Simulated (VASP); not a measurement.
# PIr2 (Fm-3m) in VASP: further runs

The runs below take PIr2 through relaxation of cell and atoms, relaxation of the atoms, with LDA.

All numbers are computed with VASP 6.6.1; they aren't measurements. Logs are shortened: lines on timing, memory, paths and dates and some standing lists are left out, and cuts for length are marked.

**1. The structure**

It takes space group Fm-3m (No. 225, cubic). The conventional cell has a = 5.535 Å, b = 5.535 Å, c = 5.535 Å, α = 90.00°, β = 90.00°, γ = 90.00°. P (site symmetry m-3m) has 8 Ir at 2.40 Å as nearest neighbours. Ir (site symmetry -43m) is surrounded by 4 P at 2.40 Å.

**2. Relaxation of cell and atoms, LDA**

File INCAR:

```
SYSTEM = PIr2
  PREC = Accurate
  ENCUT = 600
  EDIFF = 1E-6
  ISMEAR = 1
  SIGMA = 0.1
  LREAL = .False.
  LASPH = .True.
  NELM = 80
  ALGO = Normal
  ISIF = 3
  LWAVE = .False.
  LCHARG = .False.
  GGA = CA
  IBRION = 2
  NSW = 90
  EDIFFG = -0.01
```

File KPOINTS:

```
Automatic mesh
0
Gamma
  12 12 12
  0 0 0
```

File POSCAR:

```
PIr2
1.0
    0.0000000000      2.7675000000      2.7675000000
    2.7675000000      0.0000000000      2.7675000000
    2.7675000000      2.7675000000      0.0000000000
P Ir
1 2
Direct
    0.0000000000      0.0000000000      0.0000000000
    0.2500000000      0.2500000000      0.2500000000
    0.7500000000      0.7500000000      0.7500000000
```

Potentials or basis: VASP PAW LDA potentials, release 64 (P, Ir).

Started as:

```console
$ cat potpaw_LDA.64/P/POTCAR potpaw_LDA.64/Ir/POTCAR > POTCAR
$ mpirun -np 1 vasp_std > vasp.out
```

OUTCAR:

```text
SYSTEM = PIr2
   PREC = Accurate
   ENCUT = 600
   EDIFF = 1E-6
   ISMEAR = 1
   LREAL = .False.
   LASPH = .True.
   NELM = 80
   ISIF = 3
   GGA = CA
   IBRION = 2
   NSW = 90
   EDIFFG = -0.01

 ion  position               nearest neighbor table
   1  0.000  0.000  0.000-   3 2.40   3 2.40   3 2.40   2 2.40   3 2.40   2 2.40   2 2.40   2 2.40

   2  0.250  0.250  0.250-   1 2.40   1 2.40   1 2.40   1 2.40   3 2.77   3 2.77   3 2.77   3 2.77
                             3 2.77   3 2.77
   3  0.750  0.750  0.750-   1 2.40   1 2.40   1 2.40   1 2.40   2 2.77   2 2.77   2 2.77   2 2.77
                             2 2.77   2 2.77

  LATTYP: Found a face centered cubic cell.
 ALAT       =     5.5350000000

  Lattice vectors:

 A1 = (   0.0000000000,   2.7675000000,   2.7675000000)
 A2 = (   2.7675000000,   0.0000000000,   2.7675000000)
 A3 = (   2.7675000000,   2.7675000000,   0.0000000000)

Analysis of symmetry for initial positions (statically):
=====================================================================
 Subroutine PRICEL returns:
 Original cell was already a primitive cell.

 Routine SETGRP: Setting up the symmetry group for a
 face centered cubic supercell.

 Subroutine GETGRP returns: Found 48 space group operations
 (whereof 48 operations were pure point group operations)
 out of a pool of 48 trial point group operations.

The static configuration has the point symmetry O_h .

Analysis of symmetry for dynamics (positions and initial velocities):
=====================================================================
 Subroutine PRICEL returns:
 Original cell was already a primitive cell.

 Routine SETGRP: Setting up the symmetry group for a
 face centered cubic supercell.

 Subroutine GETGRP returns: Found 48 space group operations
 (whereof 48 operations were pure point group operations)
 out of a pool of 48 trial point group operations.

The dynamic configuration has the point symmetry O_h .

 Subroutine INISYM returns: Found 48 space group operations
 (whereof 48 operations are pure point group operations),
 and found     1 'primitive' translations

----------------------------------------------------------------------------------------

                                     Primitive cell

  volume of cell :      42.3929

  direct lattice vectors                    reciprocal lattice vectors
     0.000000000  2.767500000  2.767500000    -0.180668473  0.180668473  0.180668473
     2.767500000  0.000000000  2.767500000     0.180668473 -0.180668473  0.180668473
     2.767500000  2.767500000  0.000000000     0.180668473  0.180668473 -0.180668473

  length of vectors
     3.913836034  3.913836034  3.913836034     0.312926975  0.312926975  0.312926975

  position of ions in fractional coordinates (direct lattice)
     0.000000000  0.000000000  0.000000000
     0.250000000  0.250000000  0.250000000
     0.750000000  0.750000000  0.750000000

  ion indices of the primitive-cell ions
   primitive index   ion index
                 1           1
                 2           2
                 3           3

----------------------------------------------------------------------------------------

 KPOINTS: Automatic mesh

Automatic generation of k-mesh.
 Grid dimensions read from file:
 generate k-points for:   12   12   12

 Generating k-lattice:

  Cartesian coordinates                     Fractional coordinates (reciprocal lattice)
    -0.015055706  0.015055706  0.015055706     0.083333333  0.000000000  0.000000000
     0.015055706 -0.015055706  0.015055706     0.000000000  0.083333333  0.000000000
     0.015055706  0.015055706 -0.015055706     0.000000000  0.000000000  0.083333333

  Length of vectors
     0.026077248  0.026077248  0.026077248

  Shift w.r.t. Gamma in fractional coordinates (k-lattice)
     0.000000000  0.000000000  0.000000000

 Subroutine IBZKPT returns following result:
 ===========================================

 Found     72 irreducible k-points:

 Following reciprocal coordinates:
            Coordinates               Weight
  0.000000  0.000000  0.000000      1.000000
  0.083333  0.000000  0.000000      8.000000
  0.166667  0.000000  0.000000      8.000000
  0.250000  0.000000  0.000000      8.000000
  0.333333  0.000000  0.000000      8.000000
  0.416667  0.000000  0.000000      8.000000
[... 16 lines left out ...]
  0.500000  0.166667  0.000000     24.000000
 -0.416667  0.166667  0.000000     24.000000
 [... further k-points ...]
   k-points           NKPTS =     72   k-points in BZ     NKDIM =     72   number of bands    NBANDS=     15
   number of dos      NEDOS =    301   number of ions     NIONS =      3
   total plane-waves  NPLWV =  32768
   dimension x,y,z NGX =    32 NGY =   32 NGZ =   32
   dimension x,y,z NGXF=    64 NGYF=   64 NGZF=   64
   ions per type =               1   2
   NGX,Y,Z   is equivalent  to a cutoff of  13.59, 13.59, 13.59 a.u.
   NGXF,Y,Z  is equivalent  to a cutoff of  27.18, 27.18, 27.18 a.u.
 SYSTEM =  PIr2
   PREC   = accura    normal or accurate (medium, high low for compatibility)
   ISTART =      0    job   : 0-new  1-cont  2-samecut
   ICHARG =      2    charge: 1-file 2-atom 10-const
   ISPIN  =      1    spin polarized calculation?
   LNONCOLLINEAR =      F non collinear calculations
   LSORBIT =      F    spin-orbit coupling
   LASPH  =      T    aspherical Exc in radial PAW
   ENCUT  =  600.0 eV  44.10 Ry    6.64 a.u.   7.82  7.82  7.82*2*pi/ulx,y,z
   NELM   =     80;   NELMIN=  2; NELMDL= -5     # of ELM steps
   EDIFF  = 0.1E-05   stopping-criterion for ELM
   LREAL  =      F    real-space projection
   EDIFFG = -.1E-01   stopping-criterion for IOM
   NSW    =     90    number of steps for IOM
   IBRION =      2    ionic relax: 0-MD 1-quasi-New 2-CG
   NFREE  =      1    steps in history (QN), initial steepest desc. (CG)
   ISIF   =      3    stress and relaxation
   ISYM   =      2    0-nonsym 1-usesym 2-fastsym
   POTIM  = 0.5000    time-step for ionic-motion
   TEBEG  =    0.0;   TEEND  =   0.0 temperature during run
   PSTRESS=    0.0 pullay stress
   NELECT =      23.0000    total number of electrons
   NUPDOWN=      -1.0000    fix difference up-down
   EMIN   =  10.00;   EMAX   =-10.00  energy-range for DOS
   EFERMI =   0.00;   METHOD = LEGACY
   ISMEAR =     1;   SIGMA  =   0.10  broadening in eV -4-tet -1-fermi 0-gaus
   EFERMI_NEDOS =   21; number of points for ismear=-14 and -15
   IALGO  =     38    algorithm
   IMIX   =      4    mixing-type and parameters
     AMIX     =   0.40;   BMIX     =  1.00
     AMIX_MAG =   1.60;   BMIX_MAG =  1.00
  volume/ion in A,a.u.               =      14.13        95.36
  Fermi-wavevector in a.u.,A,eV,Ry     =   1.335221  2.523202 24.256672  1.782815
  Thomas-Fermi vector in A             =   2.463942
   LORBIT       =      0    0 simple, 1 ext, 2 COOP (PROOUT), +10 PAW based schemes
   GGA     = CA    functional components
   LHFCALC =     F    Hartree Fock is set to
   AEXX    =    0.0000 exact exchange contribution
   IVDW    =     0    specifies the selected vdW correction
   LEPSILON=     F    determine dielectric tensor
   LRPA    =     F    only Hartree local field effects (RPA)
 conjugate gradient relaxation of ions
 non-spin polarized calculation
 Methfessel and Paxton  Order N= 1 SIGMA  =   0.10
  energy-cutoff  :      600.00
  volume of cell :       42.39
 maximum number of plane-waves:      1429
   NGX = 15   NGY = 15   NGZ = 15

--------------------------------------- Ionic step        1  -------------------------------------------

 number of electron      22.9999998 magnetization

 Free energy of the ion-electron system (eV)
  ---------------------------------------------------
  ext. energy  EPLUGINS =         0.00000000
  ---------------------------------------------------
  free energy    TOTEN  =       -28.03218496 eV

  energy without entropy =      -28.03194186  energy(sigma->0) =      -28.03210393

 E-fermi :   9.8846     XC(G=0): -13.1292

 val. band max:        9.8461526345   @ k =   0.4167   0.3333   0.0000
 cond. band min:       9.9288661640   @ k =   0.3333   0.1667   0.0000
 fundamental gap:      0.0827135296
 Fermi energy:         9.8845564876

 k-point     1 :       0.0000    0.0000    0.0000
  band No.  band energies     occupation
      1      -4.5922      2.00000
      2       2.2708      2.00000
      3       2.2708      2.00000
      4       2.2708      2.00000
      5       3.8855      2.00000
      6       3.8855      2.00000
      7       9.3226      2.00000
      8       9.3226      2.00000
      9       9.3226      2.00000
     10      10.2756     -0.00000
     11      11.4654     -0.00000
     12      11.4654     -0.00000
     13      14.2824      0.00000
     14      14.2824      0.00000
     15      14.2824      0.00000
[... 473 lines left out ...]
 POSITION                                       TOTAL-FORCE (eV/Angst)
 -----------------------------------------------------------------------------------
      2.73274      5.46548      2.73274         0.000000     -0.000000      0.000000
      1.36637      1.36637      1.36637         0.000000      0.000000     -0.000000
      4.09911      4.09911      4.09911        -0.000000     -0.000000     -0.000000
 -----------------------------------------------------------------------------------
    total drift:                               -0.000000     -0.000000      0.000000

  FREE ENERGIE OF THE ION-ELECTRON SYSTEM (eV)
  ---------------------------------------------------
  free  energy   TOTEN  =       -28.0017635299 eV

  energy  without entropy=      -28.0017227055  energy(sigma->0) =      -28.00174992

--------------------------------------- Ionic step        3  -------------------------------------------

 number of electron      22.9999998 magnetization

 Free energy of the ion-electron system (eV)
  ---------------------------------------------------
  ext. energy  EPLUGINS =         0.00000000
  ---------------------------------------------------
  free energy    TOTEN  =       -28.03597428 eV

  energy without entropy =      -28.03578768  energy(sigma->0) =      -28.03591208

 E-fermi :  10.0361     XC(G=0): -13.1799

 val. band max:        9.9933534833   @ k =   0.4167   0.3333   0.0000
 cond. band min:      10.0816836917   @ k =   0.4167   0.1667   0.0833
 fundamental gap:      0.0883302084
 Fermi energy:        10.0361317891

 k-point     1 :       0.0000    0.0000    0.0000
  band No.  band energies     occupation
      1      -4.5286      2.00000
      2       2.3325      2.00000
      3       2.3325      2.00000
      4       2.3325      2.00000
      5       3.9533      2.00000
      6       3.9533      2.00000
      7       9.4686      2.00000
      8       9.4686      2.00000
      9       9.4686      2.00000
     10      10.4498     -0.00000
     11      11.6477     -0.00000
     12      11.6477     -0.00000
     13      14.4804      0.00000
     14      14.4804      0.00000
     15      14.4804      0.00000
[... 436 lines left out ...]
 POSITION                                       TOTAL-FORCE (eV/Angst)
 -----------------------------------------------------------------------------------
      0.00000     -0.00000      0.00000        -0.000000     -0.000000      0.000000
      1.37938      1.37938      1.37938         0.000000      0.000000      0.000000
      4.13814      4.13814      4.13814        -0.000000     -0.000000     -0.000000
 -----------------------------------------------------------------------------------
    total drift:                               -0.000000     -0.000000      0.000000

  FREE ENERGIE OF THE ION-ELECTRON SYSTEM (eV)
  ---------------------------------------------------
  free  energy   TOTEN  =       -28.0359742827 eV

  energy  without entropy=      -28.0357876805  energy(sigma->0) =      -28.03591208

 reached required accuracy - stopping structural energy minimisation
```

It took 40 s on 1 thread of Intel Xeon 6975P-C (Granite Rapids), shared host; peak memory 0.19 GiB.

What came out:

```yaml
Free_energy: -28.0360 eV
Relaxed_volume: 14.00 Å³/atom
Relaxed_cell: a = 3.901 Å, b = 3.901 Å, c = 3.901 Å, α = 60.00°, β = 60.00°, γ = 60.00°
Space_group_after_relaxing_to_0.05_Å: Fm-3m (No. 225)
Energy_gained_by_relaxing: 1.3 meV/atom
Ionic_steps: 3
Pressure_after_relaxing: 0.0 GPa
Band_gap_on_the_k_mesh: none (metal or under the smearing width)
```

The path:
| step | energy change (eV) | largest force (eV/Å) | pressure (GPa) | volume (Å³) |
| --- | --- | --- | --- | --- |
| 1 | 0.0000 | 0.0000 | -2.95 | 42.39 |
| 2 | 0.0304 | 0.0000 | 9.62 | 40.82 |
| 3 | -0.0038 | 0.0000 | -0.03 | 41.99 |

Final structure:
```yaml
crystal:
  lattice:
    - [0.00000, 2.75876, 2.75876]
    - [2.75876, 0.00000, 2.75876]
    - [2.75876, 2.75876, 0.00000]
  atoms:
    - { symbol: P, position: [0.00000, 0.00000, 0.00000] }
    - { symbol: Ir, position: [0.25000, 0.25000, 0.25000] }
    - { symbol: Ir, position: [0.75000, 0.75000, 0.75000] }
```

Levels at points of the mesh, in eV from the Fermi level:
```csv
k point,band 8,band 9,band 10,band 11,band 12,band 13,band 14,band 15
"(0.00, 0.00, 0.00)",-0.57,-0.57,0.41,1.61,1.61,4.44,4.44,4.44
"(0.50, 0.00, 0.00)",-2.89,-2.89,-2.69,-2.69,-2.55,3.82,4.45,4.45
"(0.50, 0.50, 0.00)",-2.50,-2.50,-0.91,-0.91,-0.08,1.46,1.72,5.50
```

**3. Relaxation of cell and atoms, LDA**

This run uses another cell than the first one, of 14.00 Å³/atom, 0.991 times its volume.

Changes to INCAR since step 2:

```diff
@@ -3,3 +3,3 @@
   ENCUT = 600
-  EDIFF = 1E-6
+  EDIFF = 1E-7
   ISMEAR = 1
@@ -16,2 +16,2 @@
   NSW = 90
-  EDIFFG = -0.01
+  EDIFFG = -0.005
```

KPOINTS is that of step 2.

File POSCAR:

```
PIr2                                    
1.0
   -0.0000000000      2.7587615266      2.7587615266
    2.7587615266     -0.0000000000      2.7587615266
    2.7587615266      2.7587615266      0.0000000000
  P               Ir            
     1     2
Direct
     0.0000000000000000    0.0000000000000000    0.0000000000000000
     0.2500000000000000    0.2500000000000000    0.2500000000000000
     0.7500000000000000    0.7500000000000000    0.7500000000000000
```

Potentials or basis: VASP PAW LDA potentials, release 64 (P, Ir).

Started as:

```console
$ cat potpaw_LDA.64/P/POTCAR potpaw_LDA.64/Ir/POTCAR > POTCAR
$ mpirun -np 1 vasp_std > vasp.out
```

Run time: 19 s. Hardware: 1 thread of Intel Xeon 6975P-C (Granite Rapids), shared host; peak memory 0.19 GiB.

The run converged. Its results:

```
Free energy             : -28.0359 eV
Pressure after relaxing : 0.0 GPa
Band gap on the k mesh  : none (metal or under the smearing width)
```

Final structure:
```
P Ir
1.0
     0.00000    2.75876    2.75876
     2.75876    0.00000    2.75876
     2.75876    2.75876    0.00000
P Ir
1 2
Direct
  0.00000 0.00000 0.00000
  0.25000 0.25000 0.25000
  0.75000 0.75000 0.75000
```

Levels at points of the mesh, in eV from the Fermi level:
| k point | band 8 | band 9 | band 10 | band 11 | band 12 | band 13 | band 14 | band 15 |
| --- | --- | --- | --- | --- | --- | --- | --- | --- |
| (0.00, 0.00, 0.00) | -0.57 | -0.57 | 0.41 | 1.61 | 1.61 | 4.44 | 4.44 | 4.44 |
| (0.50, 0.00, 0.00) | -2.89 | -2.89 | -2.69 | -2.69 | -2.55 | 3.82 | 4.45 | 4.45 |
| (0.50, 0.50, 0.00) | -2.50 | -2.50 | -0.91 | -0.91 | -0.08 | 1.46 | 1.72 | 5.50 |

Caveat: the relaxation stopped at its first step, so nothing moved. The run has no spin-orbit coupling, so splittings on Ir are missing.

**4. Relaxation of the atoms, LDA (a relaxed cell with its volume scaled by 0.94)**

Changes to INCAR since step 3:

```diff
@@ -10,3 +10,3 @@
   ALGO = Normal
-  ISIF = 3
+  ISIF = 2
   LWAVE = .False.
@@ -15,3 +15,3 @@
   IBRION = 2
-  NSW = 90
-  EDIFFG = -0.005
+  NSW = 40
+  EDIFFG = -0.01
```

KPOINTS is that of step 3.

File POSCAR:

```
PIr2                                    
1.0
    0.0000000000      2.7024444687      2.7024444687
    2.7024444687      0.0000000000      2.7024444687
    2.7024444687      2.7024444687      0.0000000000
  P               Ir            
     1     2
Direct
     0.0000000000000000    0.0000000000000000    0.0000000000000000
     0.2500000000000000    0.2500000000000000    0.2500000000000000
     0.7500000000000000    0.7500000000000000    0.7500000000000000
```

Started as:

```console
$ cat potpaw_LDA.64/P/POTCAR potpaw_LDA.64/Ir/POTCAR > POTCAR
$ mpirun -np 1 vasp_std > vasp.out
```

Run time: 18 s. Hardware: 1 thread of Intel Xeon 6975P-C (Granite Rapids), shared host; peak memory 0.18 GiB.

Results (log left out):

```
Free energy             : -27.8676 eV
Pressure after relaxing : 22.8 GPa
Band gap on the k mesh  : none (metal or under the smearing width)
```

Final structure:
```
CELL_PARAMETERS angstrom
0.00000 2.70244 2.70244
2.70244 0.00000 2.70244
2.70244 2.70244 0.00000
ATOMIC_POSITIONS crystal
P 0.00000 0.00000 0.00000
Ir 0.25000 0.25000 0.25000
Ir 0.75000 0.75000 0.75000
```

Levels at points of the mesh, in eV from the Fermi level:
```
           k point  band 9  band 10  band 11  band 12  band 13  band 14  band 15
(0.00, 0.00, 0.00)   -0.61     0.55     1.82     1.82     4.75     4.75     4.75
(0.50, 0.00, 0.00)   -3.18    -2.95    -2.95    -2.78     4.36     4.85     4.85
(0.50, 0.50, 0.00)   -2.76    -1.04    -1.04    -0.06     1.65     1.93     5.96
```

Caveat: the relaxation stopped at its first step, so nothing moved. The run has no spin-orbit coupling, so splittings on Ir are missing.
